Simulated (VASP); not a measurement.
# CrAuS2 (R3m) in VASP: further runs

The runs below take CrAuS2 through single point, with PBEsol+U.

All numbers are computed with VASP 6.6.1; they aren't measurements. Logs are shortened: lines on timing, memory, paths and dates and some standing lists are left out, and cuts for length are marked.

### 1 The cell of the first run

The structure is trigonal, space group R3m (No. 160). The conventional cell has a = 3.482 Å, b = 3.482 Å, c = 21.463 Å, α = 90.00°, β = 90.00°, γ = 120.00°. Cr (site symmetry 3m) has 6 S at 2.37 to 2.38 Å within 3.1 Å. Within 3.1 Å of S (site symmetry 3m) lie 1 Au at 2.31 Å and 3 Cr at 2.38 Å. Within 3.0 Å of S (site symmetry 3m) lie 1 Au at 2.31 Å and 3 Cr at 2.37 Å. Within 3.0 Å of Au (site symmetry 3m) lie 2 S at 2.31 Å.

### 2 Single point, PBEsol+U, collinear spin, ferromagnetic start

Input file INCAR:

```
PREC = Accurate
ENCUT = 520
EDIFF = 1E-6
ISMEAR = 0
SIGMA = 0.05
LREAL = False
LASPH = True
NELM = 150
ALGO = Normal
ISIF = 2
LWAVE = False
LCHARG = False
ISPIN = 2
MAGMOM = 3 0 0 0
LORBIT = 11
LMAXMIX = 4
LDAU = True
LDAUTYPE = 2
LDAUL = 2 -1 -1
LDAUU = 6 0 0
LDAUJ = 0 0 0
LDAUPRINT = 1
GGA = PS
NBANDS = 30
```

Input file KPOINTS:

```
regular mesh
0
Gamma
  6 6 6
```

Input file POSCAR:

```
CrAuS2
1.0
    1.7411498700      1.0052533500      7.1543297200
   -1.7411498700      1.0052533500      7.1543297200
    0.0000000000     -2.0105067000      7.1543297200
Cr S Au
1 2 1
Direct
    0.3332666667      0.3332666667      0.3332666667
    0.9403000000      0.9403000000      0.9403000000
    0.7253000000      0.7253000000      0.7253000000
    0.8327000000      0.8327000000      0.8327000000
```

Potentials or basis: VASP PAW PBE potentials, release 64 (Cr_pv, S, Au).

Launch:

```console
$ cat potpaw_PBE.64/Cr_pv/POTCAR potpaw_PBE.64/S/POTCAR potpaw_PBE.64/Au/POTCAR > POTCAR
$ mpirun -np 1 vasp_std > vasp.out
```

OUTCAR:

```text
PREC = Accurate
   ENCUT = 520
   EDIFF = 1E-6
   ISMEAR = 0
   LREAL = False
   LASPH = True
   NELM = 150
   ISIF = 2
   ISPIN = 2
   LORBIT = 11
   GGA = PS

 ion  position               nearest neighbor table
   1  0.333  0.333  0.333-   3 2.37   3 2.37   3 2.37   2 2.38   2 2.38   2 2.38
   2  0.940  0.940  0.940-   4 2.31   1 2.38   1 2.38   1 2.38
   3  0.725  0.725  0.725-   4 2.31   1 2.37   1 2.37   1 2.37
   4  0.833  0.833  0.833-   3 2.31   2 2.31

  LATTYP: Found a trigonal (rhomboedric) cell.
 ALAT       =     7.4314581954
 COS(alpha) =     0.8902121629

  Lattice vectors:

 A1 = (   1.7411498700,   1.0052533500,   7.1543297200)
 A2 = (  -1.7411498700,   1.0052533500,   7.1543297200)
 A3 = (   0.0000000000,  -2.0105067000,   7.1543297200)

Analysis of symmetry for initial positions (statically):
=====================================================================
 Subroutine PRICEL returns:
 Original cell was already a primitive cell.

 Routine SETGRP: Setting up the symmetry group for a
 trigonal (rhombohedral) supercell.

 Subroutine GETGRP returns: Found  6 space group operations
 (whereof  6 operations were pure point group operations)
 out of a pool of 12 trial point group operations.

The static configuration has the point symmetry C_3v.

Analysis of symmetry for dynamics (positions and initial velocities):
=====================================================================
 Subroutine PRICEL returns:
 Original cell was already a primitive cell.

 Routine SETGRP: Setting up the symmetry group for a
 trigonal (rhombohedral) supercell.

 Subroutine GETGRP returns: Found  6 space group operations
 (whereof  6 operations were pure point group operations)
 out of a pool of 12 trial point group operations.

The dynamic configuration has the point symmetry C_3v.

Analysis of structural, dynamic, and magnetic symmetry:
=====================================================================
 Subroutine PRICEL returns:
 Original cell was already a primitive cell.

 Routine SETGRP: Setting up the symmetry group for a
 trigonal (rhombohedral) supercell.

 Subroutine GETGRP returns: Found  6 space group operations
 (whereof  6 operations were pure point group operations)
 out of a pool of 12 trial point group operations.

The overall configuration has the point symmetry C_3v.

 Subroutine INISYM returns: Found  6 space group operations
 (whereof  6 operations are pure point group operations),
 and found     1 'primitive' translations

----------------------------------------------------------------------------------------

                                     Primitive cell

  volume of cell :      75.1332

  direct lattice vectors                    reciprocal lattice vectors
     1.741149870  1.005253350  7.154329720     0.287166549  0.165795684  0.046591833
    -1.741149870  1.005253350  7.154329720    -0.287166549  0.165795684  0.046591833
     0.000000000 -2.010506700  7.154329720     0.000000000 -0.331591368  0.046591833

  length of vectors
     7.431458195  7.431458195  7.431458197     0.334848674  0.334848674  0.334848673

  position of ions in fractional coordinates (direct lattice)
     0.333266667  0.333266667  0.333266667
     0.940300000  0.940300000  0.940300000
     0.725300000  0.725300000  0.725300000
     0.832700000  0.832700000  0.832700000

  ion indices of the primitive-cell ions
   primitive index   ion index
                 1           1
                 2           2
[... 79 lines left out ...]
   NFREE  =      0    steps in history (QN), initial steepest desc. (CG)
   ISIF   =      2    stress and relaxation
   ISYM   =      2    0-nonsym 1-usesym 2-fastsym
   POTIM  = 0.5000    time-step for ionic-motion
   TEBEG  =    0.0;   TEEND  =   0.0 temperature during run
   PSTRESS=    0.0 pullay stress
   NELECT =      35.0000    total number of electrons
   NUPDOWN=      -1.0000    fix difference up-down
   EMIN   =  10.00;   EMAX   =-10.00  energy-range for DOS
   EFERMI =   0.00;   METHOD = LEGACY
[... 31 lines left out ...]
  o =  0.4208  v = -0.5368  0.0000 -0.0000  0.8437  0.0000  0.0000  0.0000  0.0000  0.0000  0.0000      0.0000  0.0000  0.0000  0.0000  0.0000  0.0000  0.0000  0.0000  0.0000  0.0000
  o =  0.4208  v =  0.0000 -0.8437 -0.0000  0.0000  0.5368  0.0000  0.0000  0.0000  0.0000  0.0000      0.0000  0.0000  0.0000  0.0000  0.0000  0.0000  0.0000  0.0000  0.0000  0.0000
  o =  0.9234  v =  0.0000  0.0000 -1.0000 -0.0000  0.0000  0.0000  0.0000  0.0000  0.0000  0.0000      0.0000  0.0000  0.0000  0.0000  0.0000  0.0000  0.0000  0.0000  0.0000  0.0000
  o =  0.9272  v = -0.8437  0.0000  0.0000 -0.5368 -0.0000  0.0000  0.0000  0.0000  0.0000  0.0000      0.0000  0.0000  0.0000  0.0000  0.0000  0.0000  0.0000  0.0000  0.0000  0.0000
  o =  0.9272  v =  0.0000  0.5368  0.0000 -0.0000  0.8437  0.0000  0.0000  0.0000  0.0000  0.0000      0.0000  0.0000  0.0000  0.0000  0.0000  0.0000  0.0000  0.0000  0.0000  0.0000

 number of electron      34.9999995 magnetization       3.0000003

 Free energy of the ion-electron system (eV)
  ---------------------------------------------------
  ext. energy  EPLUGINS =         0.00000000
  ---------------------------------------------------
  free energy    TOTEN  =       -21.21798071 eV

  energy without entropy =      -21.21798071  energy(sigma->0) =      -21.21798071

 E-fermi :   6.0680     XC(G=0): -10.7242

 val. band max:        5.7996803392   @ k =   0.5000   0.5000   0.5000
 cond. band min:       6.4858626892   @ k =   0.3333   0.3333   0.0000
 fundamental gap:      0.6861823500
 Fermi energy:         6.0679707362

 spin component 1

 k-point     1 :       0.0000    0.0000    0.0000
  band No.  band energies     occupation
      1     -38.7559      1.00000
      2     -38.7261      1.00000
      3     -38.7261      1.00000
      4      -8.7450      1.00000
      5      -6.9559      1.00000
      6      -2.0347      1.00000
[... 1529 lines left out ...]
     28      15.5142      0.00000
     29      16.0097      0.00000

 [... further k-points ...]

 [bands above 29 left out]

------------------------ aborting loop because EDIFF is reached ----------------------------------------

  FORCE on cell =-STRESS in cart. coord.  units (eV):
  Direction    XX          YY          ZZ          XY          YZ          ZX
  --------------------------------------------------------------------------------------
  -------------------------------------------------------------------------------------
  Total        2.0826393      2.0826394     -0.2449099      0.0000000      0.0000000      0.0000000
  in kB       44.4112261     44.4112264     -5.2225796      0.0000000      0.0000000      0.0000000
  external PRESSURE =      27.8666243 kB  Pullay stress =       0.0000000 kB

 VOLUME and BASIS-vectors are now :
 -----------------------------------------------------------------------------
  energy-cutoff  :      520.00
  volume of cell :       75.13
      direct lattice vectors                 reciprocal lattice vectors
     1.741149870  1.005253350  7.154329720     0.287166549  0.165795684  0.046591833
    -1.741149870  1.005253350  7.154329720    -0.287166549  0.165795684  0.046591833
     0.000000000 -2.010506700  7.154329720     0.000000000 -0.331591368  0.046591833

 POSITION                                       TOTAL-FORCE (eV/Angst)
 -----------------------------------------------------------------------------------
      0.00000      0.00000      7.15290         0.000000      0.000000     -0.167246
      0.00000      0.00000     20.18165         0.000000      0.000000     -0.677400
      0.00000      0.00000     15.56711         0.000000     -0.000000      0.801424
      0.00000      0.00000     17.87223         0.000000     -0.000000      0.043222
 -----------------------------------------------------------------------------------
    total drift:                               -0.000000      0.000000     -0.000268

  FREE ENERGIE OF THE ION-ELECTRON SYSTEM (eV)
  ---------------------------------------------------
  free  energy   TOTEN  =       -21.2179807075 eV

  energy  without entropy=      -21.2179807075  energy(sigma->0) =      -21.21798071

 total charge

# of ion       s       p       d       tot
------------------------------------------
    1        0.304   6.327   4.044  10.675
    2        1.313   2.428   0.000   3.741
    3        1.313   2.433   0.000   3.746
    4        0.613   0.274   8.768   9.655
--------------------------------------------------
tot          3.543  11.463  12.811  27.818

 magnetization (x)

# of ion       s       p       d       tot
------------------------------------------
    1        0.035   0.043   3.158   3.236
    2       -0.011  -0.126   0.000  -0.137
    3       -0.011  -0.126   0.000  -0.137
    4        0.005   0.002  -0.031  -0.024
--------------------------------------------------
tot          0.018  -0.207   3.126   2.937
```

Run time: 11 min. Hardware: 1 thread of Intel Xeon 6975P-C (Granite Rapids), shared host; peak memory 0.59 GiB.

What came out:

| Item | Value |
| --- | --- |
| Free energy | -21.2180 eV |
| Pressure | 2.8 GPa |
| Largest force | 0.801 eV/Å |
| Band gap on the k mesh | 0.69 eV (least direct gap 1.78 eV) |
| Net moment | 3.00 μB per cell |
| Site moments | Cr +3.24; S -0.14; Au -0.02 μB |
| Valence electrons inside the program's atomic spheres | Cr 10.68; S 3.74, 3.75; Au 9.65 |

Forces on the atoms (eV/Å):
```
Cr   0.000  0.000 -0.167
S    0.000  0.000 -0.677
S    0.000  0.000  0.801
Au   0.000  0.000  0.043
```

Levels at points of the mesh, in eV from the valence-band top:
Spin up:
| k point | band 17 | band 18 | band 19 | band 20 | band 21 | band 22 |
| --- | --- | --- | --- | --- | --- | --- |
| (0.00, 0.00, 0.00) | -2.24 | -0.66 | -0.66 | 2.47 | 2.57 | 2.57 |
| (0.50, 0.00, 0.00) | -2.14 | -1.58 | -0.91 | 1.31 | 1.94 | 2.58 |
| (0.50, 0.50, 0.00) | -2.42 | -2.14 | -1.00 | 1.43 | 2.44 | 2.52 |
| (0.50, 0.50, 0.50) | -2.94 | 0.00 | 0.00 | 2.11 | 2.11 | 3.33 |
Spin down:
| k point | band 12 | band 13 | band 14 | band 15 | band 16 | band 17 | band 18 | band 19 | band 20 | band 21 |
| --- | --- | --- | --- | --- | --- | --- | --- | --- | --- | --- |
| (0.00, 0.00, 0.00) | -2.33 | -1.96 | -1.96 | -0.78 | -0.78 | 1.12 | 3.04 | 3.04 | 4.77 | 4.94 |
| (0.50, 0.00, 0.00) | -2.44 | -2.43 | -2.16 | -1.56 | -0.92 | 1.57 | 2.65 | 3.88 | 3.92 | 4.52 |
| (0.50, 0.50, 0.00) | -3.08 | -2.43 | -2.16 | -1.63 | -1.01 | 1.93 | 2.47 | 4.00 | 4.14 | 4.50 |
| (0.50, 0.50, 0.50) | -3.04 | -2.62 | -2.62 | -0.10 | -0.10 | 3.03 | 3.03 | 3.30 | 3.69 | 4.47 |

Eigenvalues of the final occupation matrices:
```tsv
site	spin	trace	eigenvalues
site 1 d	1	3.62	0.42 0.42 0.92 0.93 0.93
site 1 d	2	0.45	0.02 0.03 0.03 0.18 0.18
```

Caveat: an empty level that is flat over the whole mesh marks a ghost state of the potentials, not a band; the PAW data sets were made with another functional, which shifts forces and pressure a little; spin-orbit coupling is left out, which moves the levels of the heavy elements; a cell with one magnetic atom can't hold antiferromagnetic order, which such compounds often take. The state reached can hang on the start; a lower one may exist.

[end of part 1 of 2]
